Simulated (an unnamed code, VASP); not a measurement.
## Cross-check of Te24Mo11W (Mo0.91W0.09Te2, orthorhombic Td) between VASP and the unnamed code

One calculation is typed for both programs; each brings its own data sets. How far apart do they land? The cell is invented: As first built, before any earlier steps moved the atoms or strained the cell (in the runner's words): 3x1x1 conventional cells of the Te2W type (36 atoms: 11 Mo, 24 Te, 1 W); Mo/W share their sites, the best of 600 random draws by like-pair counts in two shells; start lattice of Te2W; atoms moved at random by 0.02 A. It may not be a known or stable phase. Of the first pair: The structure shown is the start of the unnamed-code relaxation below; VASP solves that cell, so the two are compared at the walk's first step.

Main program and level: unnamed code; plane waves, with VASP 6.6.1 beside it; LDA.

### 1. Set-up

The cell holds 36 atoms: 11 Mo, 24 Te and 1 W. Cell: a = 10.488 Å, b = 6.282 Å, c = 14.070 Å, α = 90.0°, β = 90.0°, γ = 90.0°. It derives from Te2W (Te2W type, space group 31), repeated 3×1×1. As first built, before any earlier steps moved the atoms or strained the cell (in the runner's words): 3x1x1 conventional cells of the Te2W type (36 atoms: 11 Mo, 24 Te, 1 W); Mo/W share their sites, the best of 600 random draws by like-pair counts in two shells; start lattice of Te2W; atoms moved at random by 0.02 A.

### 2. The unnamed code: relaxation, LDA

The unnamed code runs on its default PAW (the set named soft_2) files.

The two programs are compared at the cell with which this relaxation starts, whose forces are those of its first step.

Input file input.yaml:

```yaml
crystal:
  lattice:
    - [10.488, 0.0, 0.0]
    - [0.0, 6.282, 0.0]
    - [0.0, 0.0, 14.07]
  atoms:
    - { symbol: Mo, position: [0.00198, 0.45846, 0.01347] }
    - { symbol: Mo, position: [0.16586, 0.09806, 0.99953] }
    - { symbol: Mo, position: [0.00123, 0.90024, 0.50021] }
    - { symbol: Mo, position: [0.33354, 0.45849, 0.0143] }
    - { symbol: Mo, position: [0.50149, 0.54128, 0.51481] }
    - { symbol: Mo, position: [0.49795, 0.0974, 0.99921] }
    - { symbol: Mo, position: [0.3345, 0.89504, 0.50109] }
    - { symbol: Mo, position: [0.66697, 0.45644, 0.01373] }
    - { symbol: Mo, position: [0.83436, 0.54217, 0.51212] }
    - { symbol: Mo, position: [0.83207, 0.09667, 0.99994] }
    - { symbol: Mo, position: [0.6655, 0.90204, 0.4993] }
    - { symbol: Te, position: [0.16619, 0.70993, 0.9032] }
    - { symbol: Te, position: [0.9991, 0.2943, 0.40169] }
    - { symbol: Te, position: [0.997, 0.64407, 0.65429] }
    - { symbol: Te, position: [0.16398, 0.35889, 0.15609] }
    - { symbol: Te, position: [0.16711, 0.14663, 0.61043] }
    - { symbol: Te, position: [0.99891, 0.85445, 0.10866] }
    - { symbol: Te, position: [0.00052, 0.19986, 0.85839] }
    - { symbol: Te, position: [0.16785, 0.79912, 0.36266] }
    - { symbol: Te, position: [0.50224, 0.70573, 0.90297] }
    - { symbol: Te, position: [0.33203, 0.29181, 0.40395] }
    - { symbol: Te, position: [0.3306, 0.64719, 0.65609] }
    - { symbol: Te, position: [0.49975, 0.35829, 0.15837] }
    - { symbol: Te, position: [0.50057, 0.15377, 0.61028] }
    - { symbol: Te, position: [0.33218, 0.85489, 0.10798] }
    - { symbol: Te, position: [0.33516, 0.1998, 0.85932] }
    - { symbol: Te, position: [0.50016, 0.80055, 0.36177] }
    - { symbol: Te, position: [0.83494, 0.70654, 0.90319] }
    - { symbol: Te, position: [0.66487, 0.29473, 0.39984] }
    - { symbol: Te, position: [0.66851, 0.6441, 0.65274] }
    - { symbol: Te, position: [0.83441, 0.35307, 0.15444] }
    - { symbol: Te, position: [0.82993, 0.14592, 0.61093] }
    - { symbol: Te, position: [0.66651, 0.85262, 0.10966] }
    - { symbol: Te, position: [0.66774, 0.19508, 0.85919] }
    - { symbol: Te, position: [0.82827, 0.7992, 0.35921] }
    - { symbol: W, position: [0.16628, 0.54318, 0.51675] }
kpoints:
  mp_grid: { grid: [2, 4, 2], shift: [0.5, 0.5, 0.5] }
hamiltonian:
  xc: lda
scf:
  occupations: { method: methfessel_paxton, width: 0.15 }
output:
  forces: true
  stress: true
relax:
  f_tol: 0.02
  max_steps: 45
  cell: { stress_tol: 0.1 }
```

Run with:

```bash
$ dft run input.yaml --threads 4 --pin off --max-ram 15360MiB --backend cpu --events-out ev --progress --plain --runs-dir out
```

Numbers of over 12 decimals in the logs are rounded to 6 here.

What it wrote:

```text
The last accepted step is kept in <dir> (removed where the run ends without a failure and the disk answers)
Engine: dft, aarch64-unknown-linux-gnu
Pseudopotentials: kind: paw
Pseudopotential: Mo, paw, valence charge 14, recommended cutoff 420 eV (normal), Mo.paw
Pseudopotential: Te, paw, valence charge 16, recommended cutoff 420 eV (normal), Te.paw
Pseudopotential: W, paw, valence charge 14, recommended cutoff 420 eV (normal), W.paw
Functional definition: SPW92
  exchange = slater_x
  correlation = pw_c
Crystal: 36 atoms, lattice volume = 927.011 Å³
Basis set: ecut = 420 eV, 18177 PW (Γ)
Bands: 332, of which v1, the nominal top of the filled ones, is band 276 counted from 1 (275 counted from 0)
Symmetry: 1 space group operations
Space group: P1 (ITA 1), of the structure as read, at distance tolerance 9.8e-5 Å
k-points: 8 of 16 (time reversal used)
Non-local potential: Mo, projectors of the file, l = 0: 3, l = 1: 2, l = 2: 2, l = 3: 1
Non-local potential: Te, projectors of the file, l = 0: 2, l = 1: 2, l = 2: 2, l = 3: 2
Non-local potential: W, projectors of the file, l = 0: 3, l = 1: 2, l = 2: 2, l = 3: 1
PAW form: soft (Blöchl's): semilocal exchange-correlation on the pseudo side does not see the compensation charge
PAW frozen core: Mo, regenerated for the run's functional, and the local potential with it (the file was generated under x = pbe(κ = 0.804, μ = 0.219515), c = pbe(β = 0.066725))
PAW frozen core: Te, regenerated for the run's functional, and the local potential with it (the file was generated under x = pbe(κ = 0.804, μ = 0.219515), c = pbe(β = 0.066725))
PAW frozen core: W, regenerated for the run's functional, and the local potential with it (the file was generated under x = pbe(κ = 0.804, μ = 0.219515), c = pbe(β = 0.066725))
PAW one-centre angular grid: Mo, 590 points (default); XC on 64 Gauss nodes
PAW one-centre angular grid: Te, 590 points (default); XC on 64 Gauss nodes
PAW one-centre angular grid: W, 590 points (default); XC on 64 Gauss nodes
Initial density: superposition of atomic densities (neutral atoms: chi_scale 0, normalization atom), corrected by the library's trained network
Initial wavefunctions: pseudopotential atomic-orbital guess
Functional: x = slater, c = lda
SCF iter   1: F=—  HF=-227262.674927 eV  |F-HF|=—  |Δ(HF+E_count)|=         —  Δρ=8.15e-3  dr2=9.27e-1  ethr=1.77e-3  ⟨swp⟩=6.0  Hψ=10380  notcnv=0  defer=4
preconditioner: auto → LDOS  [metal: Δε(μ)=0.047 eV  Ē_g=7.129 eV  σ=0.150 eV  W_gap=0.26  n_scr=254 (ndim 8)  ℏωp=17.9 eV  f_vac=0.033  D(μ)=9.30/eV (n_scr^D=44)  β→1.0]
SCF iter   2: F=—  HF=-227262.886844 eV  |F-HF|=—  |Δ(HF+E_count)|=   2.12e-1  S|Δr|=    0.00e0  Δρ=9.73e-3  dr2=3.07e0  ethr=1.68e-4  ⟨swp⟩=2.0  Hψ=3784  notcnv=0  defer=312
SCF iter   3: F=—  HF=-227262.595990 eV  |F-HF|=—  |Δ(HF+E_count)|=   2.91e-1  S|Δr|=    0.00e0  Δρ=2.60e-3  dr2=1.99e-1  ethr=1.68e-4  ⟨swp⟩=2.0  Hψ=3060  notcnv=0  defer=312
SCF iter   4: F=—  HF=-227262.573337 eV  |F-HF|=—  |Δ(HF+E_count)|=   2.27e-2  S|Δr|=    0.00e0  Δρ=6.26e-4  dr2=1.13e-2  ethr=3.61e-5  ⟨swp⟩=2.0  Hψ=2962  notcnv=0  defer=312
SCF iter   5: F=—  HF=-227262.572243 eV  |F-HF|=—  |Δ(HF+E_count)|=   1.09e-3  S|Δr|=    0.00e0  Δρ=2.11e-4  dr2=1.23e-3  ethr=2.04e-6  ⟨swp⟩=2.0  Hψ=3036  notcnv=0  defer=312
SCF iter   6: F=—  HF=-227262.572149 eV  |F-HF|=—  |Δ(HF+E_count)|=   9.42e-5  S|Δr|=    0.00e0  Δρ=6.62e-5  dr2=1.68e-4  ethr=2.22e-7  ⟨swp⟩=2.0  Hψ=2902  notcnv=0  defer=312
SCF iter   7: F=—  HF=-227262.572115 eV  |F-HF|=—  |Δ(HF+E_count)|=   3.40e-5  S|Δr|=    0.00e0  Δρ=2.92e-5  dr2=3.67e-5  ethr=3.04e-8  ⟨swp⟩=1.9  Hψ=2877  notcnv=0  defer=274
SCF iter   8: F=—  HF=-227262.572892 eV  |F-HF|=—  |Δ(HF+E_count)|=   7.77e-4  S|Δr|=    0.00e0  Δρ=1.55e-5  dr2=9.49e-6  ethr=6.64e-9  ⟨swp⟩=1.1  Hψ=2670  notcnv=0  defer=5
SCF iter   9: F=—  HF=-227262.572891 eV  |F-HF|=—  |Δ(HF+E_count)|=   1.03e-6  S|Δr|=    0.00e0  Δρ=4.88e-6  dr2=1.25e-6  ethr=1.72e-9  ⟨swp⟩=2.0  Hψ=2777  notcnv=0  defer=5
SCF iter  10: F=—  HF=-227262.572891 eV  |F-HF|=—  |Δ(HF+E_count)|=   1.36e-7  S|Δr|=    0.00e0  Δρ=2.50e-6  dr2=1.29e-7  ethr=2.27e-10  ⟨swp⟩=2.0  Hψ=2700  notcnv=0  defer=5
SCF iter  11: F=-227262.572891 eV  HF=-227262.572891 eV  |F-HF|=1.24e-8  |Δ(HF+E_count)|=   1.32e-8  S|Δr|=    0.00e0  Δρ=1.17e-6  dr2=1.82e-8  ethr=1.81e-11  ⟨swp⟩=4.0  Hψ=5917  notcnv=0
SCF 1 converged in 11 iterations: F = -227262.572891 eV  dr2 = 1.82e-8
  greatest PAW one-centre occupation: 1.000 electrons in one spin orbital (limit 2), on the W atom at site 35 (counted from 0), in its partial waves of l = 0
relax step   1: F+E_penalty+E_count = -227262.57289085 eV  Δ(F+E_penalty+E_count) = +0.000e0 eV  max|allowed force component| = 1.216e0 eV/Å  Δτ_max = 0.0000 Å  P = -4.071 GPa  Ω = 927.011 Å³  (11 SCF iters, dr2 threshold 1.00e-7 eV, accepted)
[...]
SCF iter   2: F=—  HF=-227263.358385 eV  |F-HF|=—  |Δ(HF+E_count)|=   4.71e-4  S|Δr|=    0.00e0  Δρ=1.87e-5  dr2=3.17e-6  ethr=1.28e-9  ⟨swp⟩=2.0  Hψ=4864  notcnv=0
SCF iter   3: F=—  HF=-227263.358383 eV  |F-HF|=—  |Δ(HF+E_count)|=   1.76e-6  S|Δr|=    0.00e0  Δρ=9.79e-6  dr2=2.71e-6  ethr=5.74e-10  ⟨swp⟩=2.0  Hψ=4744  notcnv=0
[...]
Free energy (F): -227263.358383 eV
Harris-Foulkes:  -227263.358383 eV  (|F-HF|=1.22e-9)
Internal energy: -227263.399942 eV  (E = F + TS)
E sigma→0 (E₀):  -227263.368773 eV
Entropy (-TS):   0.041559 eV (1.154 meV/atom)
Fermi energy:    13.225729 eV
Step filling:    the computed levels leave a gap of 0.1952 eV = 1.3 smearing widths at the electron count; against every level under it full and every level over it empty, smearing changes F+E_penalty+E_count by +24.083 meV and its σ→0 estimate by +13.693 meV
--- Per-component energies (eV) ---
  E_band       = -6708.122746
  E_kinetic    = 9723.202506
  E_local      = -43013.620387  (includes V_loc(G=0)·N_el)
  E_nonlocal   = -5665.710746
  E_hartree    = 24250.373745
  E_xc         = -5268.203192
  E_vxc        = -5302.619580  (∫ρ·V_xc dr)
  E_paw        = -150546.580523  (= ΣΔE_a)
  E_vpaw       = -10950.115845  (= ΣTr[D̂ρ^β])
  E_aug_tail   = -0.004491  (compensation charges beyond the density's cutoff)
  E_ewald      = -56764.628854
  E_core_change = 21.772000  (= ΣΔE_core)
  E_smearing   = 0.041559  (= −TS)
  E_closure    = -0.000000  (closes the sum)
  Σ components = -227263.358383   (vs F -227263.358383, Δ=0.00e0)
--- Forces (eV/Å), atoms counted from 1 ---
  atom   1  Mo     0.00076677     0.00071460     0.00035002
  atom   2  Mo    -0.00027850    -0.00064892     0.00067110
  atom   3  Mo    -0.00126677    -0.00034345    -0.00014098
  atom   4  Mo    -0.00047381     0.00028447     0.00039460
  atom   5  Mo     0.00243015     0.00068831    -0.00091086
  atom   6  Mo     0.00007429    -0.00094303     0.00053868
  atom   7  Mo     0.00108153    -0.00032423    -0.00104876
  atom   8  Mo    -0.00005917     0.00042983     0.00083251
  atom   9  Mo    -0.00233841     0.00228176    -0.00080539
  atom  10  Mo    -0.00011705    -0.00078828    -0.00023137
  atom  11  Mo     0.00062732    -0.00121341     0.00066854
  atom  12  Te    -0.00008792     0.00054785     0.00002458
  atom  13  Te     0.00167591     0.00140732     0.00060668
  atom  14  Te    -0.00049219    -0.00040390     0.00024388
  atom  15  Te    -0.00000092    -0.00028628    -0.00055665
  atom  16  Te     0.00011951    -0.00010948    -0.00148530
  atom  17  Te    -0.00024695    -0.00022969     0.00020224
  atom  18  Te    -0.00020836     0.00009872    -0.00067401
  atom  19  Te     0.00038108     0.00032853     0.00122511
  atom  20  Te     0.00022360     0.00060089    -0.00002281
  atom  21  Te    -0.00141350     0.00187053     0.00064193
  atom  22  Te     0.00001145    -0.00047120    -0.00018235
  atom  23  Te     0.00019252    -0.00014666    -0.00023655
  atom  24  Te    -0.00123343    -0.00042355    -0.00010813
[...]
atom  29  Te    -0.00037864     0.00002682    -0.00041186
  atom  30  Te     0.00019227     0.00119313     0.00085988
  atom  31  Te    -0.00014131    -0.00005868    -0.00017913
  atom  32  Te     0.00118450     0.00025843     0.00049332
  atom  33  Te     0.00014534     0.00034011    -0.00038311
  atom  34  Te     0.00010262    -0.00042784    -0.00040463
  atom  35  Te     0.00006058    -0.00040914    -0.00024266
  atom  36  W     -0.00023540    -0.00477866     0.00086104
  max |Σ_I F_I| component: 1.48e-5 eV/Å
--- Stress (GPa, compression-positive) ---
       -0.002341      -0.000416      -0.000126
       -0.000416       0.000761      -0.002890
       -0.000126      -0.002890      -0.008880
  P = ⅓ Tr σ = -0.0035 GPa (-0.035 kbar)
--- Relaxed structure (7 steps of the walk, 6 accepted, 1 SCFs on fresh bases) ---
  F+E_penalty+E_count = -227263.35838286 eV   max|allowed force component| = 4.779e-3 eV/Å   (the final SCF, on the basis selected at the relaxed cell)
  cell:  # Å, volume = 867.8618 Å³
    - [10.303914, 3.1053852742522566e-5, 7.601093227328131e-6]
    - [1.8600333993948012e-5, 6.265267, 0.00158385]
    - [1.0197118774647867e-5, 0.00354739, 13.443390]
  atoms:
    - { symbol: Mo, position: [-0.00034182, 0.456953, 0.014631] }
    - { symbol: Mo, position: [0.166399, 0.098899, 0.999490] }
    - { symbol: Mo, position: [0.000495218, 0.900916, 0.499179] }
    - { symbol: Mo, position: [0.333131, 0.456958, 0.014626] }
    - { symbol: Mo, position: [0.500505, 0.542686, 0.514547] }
    - { symbol: Mo, position: [0.499986, 0.098991, 0.999493] }
    - { symbol: Mo, position: [0.332305, 0.900919, 0.499187] }
    - { symbol: Mo, position: [0.666399, 0.457044, 0.014593] }
    - { symbol: Mo, position: [0.832278, 0.542672, 0.514540] }
    - { symbol: Mo, position: [0.832808, 0.098986, 0.999501] }
    - { symbol: Mo, position: [0.666382, 0.900670, 0.499413] }
    - { symbol: Te, position: [0.166394, 0.707260, 0.901947] }
    - { symbol: Te, position: [0.999605, 0.293348, 0.401759] }
    - { symbol: Te, position: [0.999172, 0.645994, 0.659611] }
    - { symbol: Te, position: [0.166398, 0.353493, 0.159447] }
    - { symbol: Te, position: [0.166394, 0.152133, 0.611998] }
    - { symbol: Te, position: [0.999607, 0.848404, 0.111678] }
    - { symbol: Te, position: [-0.000360038, 0.200131, 0.854789] }
    - { symbol: Te, position: [0.166399, 0.800339, 0.353484] }
    - { symbol: Te, position: [0.499833, 0.707330, 0.901973] }
    - { symbol: Te, position: [0.333192, 0.293333, 0.401760] }
    - { symbol: Te, position: [0.333624, 0.646000, 0.659624] }
    - { symbol: Te, position: [0.499787, 0.353520, 0.159470] }
    - { symbol: Te, position: [0.499717, 0.150881, 0.611689] }
    - { symbol: Te, position: [0.333191, 0.848408, 0.111673] }
    - { symbol: Te, position: [0.333152, 0.200120, 0.854786] }
    - { symbol: Te, position: [0.499703, 0.799878, 0.354699] }
    - { symbol: Te, position: [0.832962, 0.707336, 0.901975] }
    - { symbol: Te, position: [0.666393, 0.292553, 0.401766] }
    - { symbol: Te, position: [0.666395, 0.646285, 0.659633] }
    - { symbol: Te, position: [0.833004, 0.353520, 0.159475] }
    - { symbol: Te, position: [0.833072, 0.150861, 0.611675] }
    - { symbol: Te, position: [0.666393, 0.848389, 0.111916] }
    - { symbol: Te, position: [0.666400, 0.200196, 0.854617] }
    - { symbol: Te, position: [0.833083, 0.799907, 0.354703] }
    - { symbol: W, position: [0.166406, 0.544697, 0.514451] }
[key lines of the parts left out:]
SCF converged after 6 iterations
```

Elapsed: 14 min, on 4 threads of Arm Neoverse V2, shared host; peak memory 5.7 GiB.

(Part 1 of 2 ends here.)

[Lines on the potential files, build, host, timing and source positions are cut from VASP's logs without a mark.]

[Logs are printed without paths, hosts, clocks, repeated set-up lines and the standing remarks that a program may print on its own settings, such as how far it seeks lower states.]

[Hosts, paths, dates, database ids (printed as entryN), source tags and the programs' standing remarks are cut or masked in the printed files.]

[VASP runs that did not converge can be left out without a line of their own.]
